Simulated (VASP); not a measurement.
# VSe (P6_3/mmc) in VASP: single point with r2SCAN+U

Aim: the single point of VSe with r2SCAN+U.

All numbers are computed with VASP 6.6.1; they aren't measurements. Logs are shortened: lines on timing, memory, paths and dates and some standing lists are left out, and cuts for length are marked.

### 1 Starting point

It takes space group P6_3/mmc (No. 194, hexagonal). Conventional cell: a = 3.582 Å, b = 3.582 Å, c = 5.992 Å, α = 90.00°, β = 90.00°, γ = 120.00°. V (site symmetry -3m) is surrounded by 6 Se at 2.55 Å. Se (site symmetry -6m2) is surrounded by 6 V at 2.55 Å.

### 2 Single point, r2SCAN+U, collinear spin, typed start

File POSCAR:

```
VSe
1.0
    3.5819995000      0.0000000000      0.0000000000
   -1.7909997500      3.1021025600      0.0000000000
    0.0000000000      0.0000000000      5.9920013300
V Se
2 2
Direct
    0.0000000000      0.0000000000      0.0000000000
    0.0000000000      0.0000000000      0.5000000000
    0.3333333333      0.6666666667      0.2500000000
    0.6666666667      0.3333333333      0.7500000000
```

File INCAR.step1:

```
PREC = Accurate
ENCUT = 520
ISMEAR = 0
SIGMA = 0.05
LREAL = F
LASPH = T
NELM = 150
ISPIN = 2
MAGMOM = 3 3 0 0
LMAXMIX = 4
LDAU = T
LDAUTYPE = 2
LDAUL = 2 -1
LDAUU = 1 0
LDAUJ = 0 0
NBANDS = 31
GGA = PE
ALGO = Normal
EDIFF = 1E-4
LWAVE = T
LCHARG = F
```

File INCAR.step2:

```
PREC = Accurate
ENCUT = 520
EDIFF = 1E-6
ISMEAR = 0
SIGMA = 0.05
LREAL = F
LASPH = T
NELM = 150
ALGO = Normal
ISIF = 2
LWAVE = F
LCHARG = F
ISPIN = 2
MAGMOM = 3 3 0 0
LORBIT = 11
LMAXMIX = 4
LDAU = T
LDAUTYPE = 2
LDAUL = 2 -1
LDAUU = 1 0
LDAUJ = 0 0
LDAUPRINT = 1
METAGGA = R2SCAN
LMIXTAU = T
NBANDS = 31
ISTART = 1
```

File KPOINTS:

```
regular mesh
0
Gamma
  6 6 3
```

Potentials or basis: VASP PAW PBE potentials, release 64 (V_sv, Se).

Launch:

```console
$ cat potpaw_PBE.64/V_sv/POTCAR potpaw_PBE.64/Se/POTCAR > POTCAR
$ cp INCAR.step1 INCAR
$ mpirun -np 1 vasp_std > vasp.out
$ cp INCAR.step2 INCAR
$ mpirun -np 1 vasp_std > vasp.out
```

OUTCAR:

```text
PREC = Accurate
   ENCUT = 520
   EDIFF = 1E-6
   ISMEAR = 0
   LREAL = F
   LASPH = T
   NELM = 150
   ISIF = 2
   ISPIN = 2
   LORBIT = 11
   METAGGA = R2SCAN
   ISTART = 1

 ion  position               nearest neighbor table
   1  0.000  0.000  0.000-   3 2.55   4 2.55   4 2.55   3 2.55   4 2.55   3 2.55
   2  0.000  0.000  0.500-   3 2.55   4 2.55   4 2.55   3 2.55   4 2.55   3 2.55
   3  0.333  0.667  0.250-   1 2.55   2 2.55   1 2.55   2 2.55   1 2.55   2 2.55
   4  0.667  0.333  0.750-   1 2.55   2 2.55   1 2.55   2 2.55   1 2.55   2 2.55

  LATTYP: Found a hexagonal cell.
 ALAT       =     3.5819995000
 C/A-ratio  =     1.6728090917

  Lattice vectors:

 A1 = (   3.5819995000,   0.0000000000,   0.0000000000)
 A2 = (  -1.7909997500,   3.1021025600,   0.0000000000)
 A3 = (   0.0000000000,   0.0000000000,   5.9920013300)

Analysis of symmetry for initial positions (statically):
=====================================================================
 Subroutine PRICEL returns:
 Original cell was already a primitive cell.

 Routine SETGRP: Setting up the symmetry group for a
 hexagonal supercell.

 Subroutine GETGRP returns: Found 24 space group operations
 (whereof 12 operations were pure point group operations)
 out of a pool of 24 trial point group operations.

The static configuration has the point symmetry D_3d.
 The point group associated with its full space group is D_6h.

Analysis of symmetry for dynamics (positions and initial velocities):
=====================================================================
 Subroutine PRICEL returns:
 Original cell was already a primitive cell.

 Routine SETGRP: Setting up the symmetry group for a
 hexagonal supercell.

 Subroutine GETGRP returns: Found 24 space group operations
 (whereof 12 operations were pure point group operations)
 out of a pool of 24 trial point group operations.

The dynamic configuration has the point symmetry D_3d.
 The point group associated with its full space group is D_6h.

Analysis of structural, dynamic, and magnetic symmetry:
=====================================================================
 Subroutine PRICEL returns:
 Original cell was already a primitive cell.

 Routine SETGRP: Setting up the symmetry group for a
 hexagonal supercell.

 Subroutine GETGRP returns: Found 24 space group operations
 (whereof 12 operations were pure point group operations)
 out of a pool of 24 trial point group operations.

The overall configuration has the point symmetry D_3d.
 The point group associated with its full space group is D_6h.

 Subroutine INISYM returns: Found 24 space group operations
 (whereof 12 operations are pure point group operations),
 and found     1 'primitive' translations

----------------------------------------------------------------------------------------

                                     Primitive cell

  volume of cell :      66.5815

  direct lattice vectors                    reciprocal lattice vectors
     3.581999500  0.000000000  0.000000000     0.279173685  0.161181002  0.000000000
    -1.790999750  3.102102560  0.000000000     0.000000000  0.322362005  0.000000000
     0.000000000  0.000000000  5.992001330     0.000000000  0.000000000  0.166889149

  length of vectors
     3.581999500  3.581999497  5.992001330     0.322362004  0.322362005  0.166889149

  position of ions in fractional coordinates (direct lattice)
     0.000000000  0.000000000  0.000000000
     0.000000000  0.000000000  0.500000000
     0.333333333  0.666666667  0.250000000
     0.666666667  0.333333333  0.750000000

  ion indices of the primitive-cell ions
   primitive index   ion index
                 1           1
                 2           2
                 3           3
                 4           4

----------------------------------------------------------------------------------------

 KPOINTS: regular mesh

Automatic generation of k-mesh.
[... 86 lines left out ...]
   AEXX    =    0.0000 exact exchange contribution
   IVDW    =     0    specifies the selected vdW correction
   LEPSILON=     F    determine dielectric tensor
   LRPA    =     F    only Hartree local field effects (RPA)
 spin polarized calculation
 Gauss-broadening in eV      SIGMA  =   0.05
  energy-cutoff  :      520.00
  volume of cell :       66.58
 maximum number of plane-waves:      1822
 NGX is ok and might be reduce to    28
   NGX = 13   NGY = 13   NGZ = 23

atom =   1  type =  1  l = 2

 onsite density matrix

spin component  1

  0.6410 -0.0000  0.0000  0.2952 -0.0000
 -0.0000  0.3891 -0.0000  0.0000  0.2952
  0.0000 -0.0000  0.8258  0.0000 -0.0000
  0.2952  0.0000  0.0000  0.3891  0.0000
 -0.0000  0.2952 -0.0000  0.0000  0.6410

spin component  2

  0.0534  0.0000  0.0000 -0.0451  0.0000
  0.0000  0.0884  0.0000  0.0000 -0.0451
  0.0000  0.0000  0.0362  0.0000 -0.0000
 -0.0451  0.0000  0.0000  0.0884  0.0000
  0.0000 -0.0451 -0.0000  0.0000  0.0534

 occupancies and eigenvectors

  o =  0.0226  v =  0.0000  0.0000  0.0000  0.0000  0.0000  0.0000 -0.5648 -0.0000  0.0000 -0.8252      0.0000  0.0000  0.0000  0.0000  0.0000  0.0000  0.0000  0.0000  0.0000  0.0000
  o =  0.0226  v =  0.0000  0.0000  0.0000  0.0000  0.0000 -0.8252 -0.0000 -0.0000 -0.5648 -0.0000      0.0000  0.0000  0.0000  0.0000  0.0000  0.0000  0.0000  0.0000  0.0000  0.0000
  o =  0.0362  v =  0.0000  0.0000  0.0000  0.0000  0.0000 -0.0000  0.0000 -1.0000 -0.0000  0.0000      0.0000  0.0000  0.0000  0.0000  0.0000  0.0000  0.0000  0.0000  0.0000  0.0000
  o =  0.1193  v =  0.0000  0.0000  0.0000  0.0000  0.0000 -0.0000  0.8252  0.0000  0.0000 -0.5648      0.0000  0.0000  0.0000  0.0000  0.0000  0.0000  0.0000  0.0000  0.0000  0.0000
  o =  0.1193  v =  0.0000  0.0000  0.0000  0.0000  0.0000 -0.5648 -0.0000 -0.0000  0.8252  0.0000      0.0000  0.0000  0.0000  0.0000  0.0000  0.0000  0.0000  0.0000  0.0000  0.0000
  o =  0.1941  v =  0.0000 -0.8344  0.0000  0.0000  0.5512  0.0000  0.0000  0.0000  0.0000  0.0000      0.0000  0.0000  0.0000  0.0000  0.0000  0.0000  0.0000  0.0000  0.0000  0.0000
  o =  0.1941  v =  0.5512  0.0000 -0.0000 -0.8344  0.0000  0.0000  0.0000  0.0000  0.0000  0.0000      0.0000  0.0000  0.0000  0.0000  0.0000  0.0000  0.0000  0.0000  0.0000  0.0000
  o =  0.8258  v =  0.0000 -0.0000 -1.0000  0.0000 -0.0000  0.0000  0.0000  0.0000  0.0000  0.0000      0.0000  0.0000  0.0000  0.0000  0.0000  0.0000  0.0000  0.0000  0.0000  0.0000
  o =  0.8360  v =  0.0000 -0.5512  0.0000  0.0000 -0.8344  0.0000  0.0000  0.0000  0.0000  0.0000      0.0000  0.0000  0.0000  0.0000  0.0000  0.0000  0.0000  0.0000  0.0000  0.0000
  o =  0.8360  v = -0.8344  0.0000 -0.0000 -0.5512  0.0000  0.0000  0.0000  0.0000  0.0000  0.0000      0.0000  0.0000  0.0000  0.0000  0.0000  0.0000  0.0000  0.0000  0.0000  0.0000

atom =   2  type =  1  l = 2

 onsite density matrix

spin component  1

  0.6410  0.0000  0.0000 -0.2952  0.0000
  0.0000  0.3891  0.0000  0.0000 -0.2952
  0.0000  0.0000  0.8258 -0.0000 -0.0000
 -0.2952  0.0000 -0.0000  0.3891 -0.0000
  0.0000 -0.2952 -0.0000 -0.0000  0.6410

spin component  2

  0.0534 -0.0000  0.0000  0.0451  0.0000
 -0.0000  0.0884 -0.0000  0.0000  0.0451
  0.0000 -0.0000  0.0362  0.0000 -0.0000
  0.0451  0.0000  0.0000  0.0884 -0.0000
  0.0000  0.0451 -0.0000 -0.0000  0.0534

 occupancies and eigenvectors

  o =  0.0226  v =  0.0000  0.0000  0.0000  0.0000  0.0000  0.0000  0.5648 -0.0000 -0.0000 -0.8252      0.0000  0.0000  0.0000  0.0000  0.0000  0.0000  0.0000  0.0000  0.0000  0.0000
  o =  0.0226  v =  0.0000  0.0000  0.0000  0.0000  0.0000  0.8252 -0.0000  0.0000 -0.5648  0.0000      0.0000  0.0000  0.0000  0.0000  0.0000  0.0000  0.0000  0.0000  0.0000  0.0000
  o =  0.0362  v =  0.0000  0.0000  0.0000  0.0000  0.0000 -0.0000 -0.0000 -1.0000  0.0000  0.0000      0.0000  0.0000  0.0000  0.0000  0.0000  0.0000  0.0000  0.0000  0.0000  0.0000
  o =  0.1193  v =  0.0000  0.0000  0.0000  0.0000  0.0000 -0.0000  0.8252 -0.0000 -0.0000  0.5648      0.0000  0.0000  0.0000  0.0000  0.0000  0.0000  0.0000  0.0000  0.0000  0.0000
  o =  0.1193  v =  0.0000  0.0000  0.0000  0.0000  0.0000 -0.5648 -0.0000 -0.0000 -0.8252 -0.0000      0.0000  0.0000  0.0000  0.0000  0.0000  0.0000  0.0000  0.0000  0.0000  0.0000
  o =  0.1941  v =  0.0000  0.8344  0.0000  0.0000  0.5512  0.0000  0.0000  0.0000  0.0000  0.0000      0.0000  0.0000  0.0000  0.0000  0.0000  0.0000  0.0000  0.0000  0.0000  0.0000
  o =  0.1941  v = -0.5512  0.0000  0.0000 -0.8344  0.0000  0.0000  0.0000  0.0000  0.0000  0.0000      0.0000  0.0000  0.0000  0.0000  0.0000  0.0000  0.0000  0.0000  0.0000  0.0000
  o =  0.8258  v =  0.0000  0.0000 -1.0000  0.0000 -0.0000  0.0000  0.0000  0.0000  0.0000  0.0000      0.0000  0.0000  0.0000  0.0000  0.0000  0.0000  0.0000  0.0000  0.0000  0.0000
  o =  0.8360  v =  0.0000 -0.5512 -0.0000  0.0000  0.8344  0.0000  0.0000  0.0000  0.0000  0.0000      0.0000  0.0000  0.0000  0.0000  0.0000  0.0000  0.0000  0.0000  0.0000  0.0000
  o =  0.8360  v = -0.8344  0.0000 -0.0000  0.5512 -0.0000  0.0000  0.0000  0.0000  0.0000  0.0000      0.0000  0.0000  0.0000  0.0000  0.0000  0.0000  0.0000  0.0000  0.0000  0.0000

 number of electron      37.9999996 magnetization       5.8689457

 Free energy of the ion-electron system (eV)
  ---------------------------------------------------
  ext. energy  EPLUGINS =         0.00000000
  ---------------------------------------------------
  free energy    TOTEN  =       -59.07200955 eV

  energy without entropy =      -59.07124017  energy(sigma->0) =      -59.07162486

 E-fermi :   8.5552     XC(G=0): -11.9517

 val. band max:        8.5388323492   @ k =   0.3333   0.0000   0.0000
 cond. band min:       8.6710734253   @ k =   0.1667   0.0000   0.0000
 fundamental gap:      0.1322410761
 Fermi energy:         8.5551919432

 spin component 1

 k-point     1 :       0.0000    0.0000    0.0000
  band No.  band energies     occupation
      1     -59.1258      1.00000
      2     -59.1083      1.00000
      3     -32.1229      1.00000
      4     -31.9819      1.00000
      5     -31.9819      1.00000
      6     -31.9621      1.00000
[... 465 lines left out ...]
     30      16.4802      0.00000
     31      17.9502      0.00000
 Fermi energy:         8.5551919432

 spin component 2

 k-point     1 :       0.0000    0.0000    0.0000
  band No.  band energies     occupation
      1     -56.0815      1.00000
      2     -56.0636      1.00000
      3     -29.0886      1.00000
      4     -28.8856      1.00000
      5     -28.8551      1.00000
      6     -28.8549      1.00000
[... 465 lines left out ...]
     30      17.6550      0.00000
     31      18.7331      0.00000

------------------------ aborting loop because EDIFF is reached ----------------------------------------

  FORCE on cell =-STRESS in cart. coord.  units (eV):
  Direction    XX          YY          ZZ          XY          YZ          ZX
  --------------------------------------------------------------------------------------
  -------------------------------------------------------------------------------------
  Total        8.2295818      8.2295818      7.2916750      0.0000000     -0.0000000      0.0000000
  in kB      198.0317279    198.0317275    175.4624993      0.0000000     -0.0000000      0.0000000
  external PRESSURE =     190.5086516 kB  Pullay stress =       0.0000000 kB

 VOLUME and BASIS-vectors are now :
 -----------------------------------------------------------------------------
  energy-cutoff  :      520.00
  volume of cell :       66.58
      direct lattice vectors                 reciprocal lattice vectors
     3.581999500  0.000000000  0.000000000     0.279173685  0.161181002  0.000000000
    -1.790999750  3.102102560  0.000000000     0.000000000  0.322362005  0.000000000
     0.000000000  0.000000000  5.992001330     0.000000000  0.000000000  0.166889149

 POSITION                                       TOTAL-FORCE (eV/Angst)
 -----------------------------------------------------------------------------------
      0.00000      0.00000      0.00000         0.000000      0.000000     -0.000000
      0.00000      0.00000      2.99600         0.000000      0.000000     -0.000000
     -0.00000      2.06807      1.49800         0.000000     -0.000000      0.000000
      1.79100      1.03403      4.49400        -0.000000      0.000000      0.000000
 -----------------------------------------------------------------------------------
    total drift:                               -0.000000      0.000000      0.000000

  FREE ENERGIE OF THE ION-ELECTRON SYSTEM (eV)
  ---------------------------------------------------
  free  energy   TOTEN  =       -59.0720095462 eV

  energy  without entropy=      -59.0712401688  energy(sigma->0) =      -59.07162486

 total charge

# of ion       s       p       d       tot
------------------------------------------
    1        2.182   6.149   3.181  11.512
    2        2.182   6.149   3.181  11.512
    3        1.425   2.625   0.051   4.101
    4        1.425   2.625   0.051   4.101
--------------------------------------------------
tot          7.214  17.548   6.464  31.226

 magnetization (x)

# of ion       s       p       d       tot
------------------------------------------
    1        0.035   0.024   2.554   2.613
    2        0.035   0.024   2.554   2.613
    3       -0.004  -0.034   0.029  -0.009
    4       -0.004  -0.034   0.029  -0.009
--------------------------------------------------
tot          0.062  -0.018   5.166   5.209
```

Wall time 3.5 min (1 thread of Intel Xeon Platinum 8488C (Sapphire Rapids), shared host); peak memory 0.24 GiB.

Results:

```yaml
Free_energy: -59.0720 eV
Pressure: 19.1 GPa
Band_gap_on_the_k_mesh: none (metal or under the smearing width)
Net_moment: 5.87 μB per cell
Site_moments: V +2.61; Se -0.01 μB
Valence_electrons_inside_the_program's_atomic_spheres: V 11.51; Se 4.10
```

Eigenvalues of the final occupation matrices:
```
    site  spin  trace               eigenvalues
site 1 d     1   2.89  0.19 0.19 0.83 0.84 0.84
site 1 d     2   0.32  0.02 0.02 0.04 0.12 0.12
site 2 d     1   2.89  0.19 0.19 0.83 0.84 0.84
site 2 d     2   0.32  0.02 0.02 0.04 0.12 0.12
```

Caveat: the PAW data sets were made with another functional, which shifts forces and pressure a little. The state reached can hang on the start; a lower one may exist.
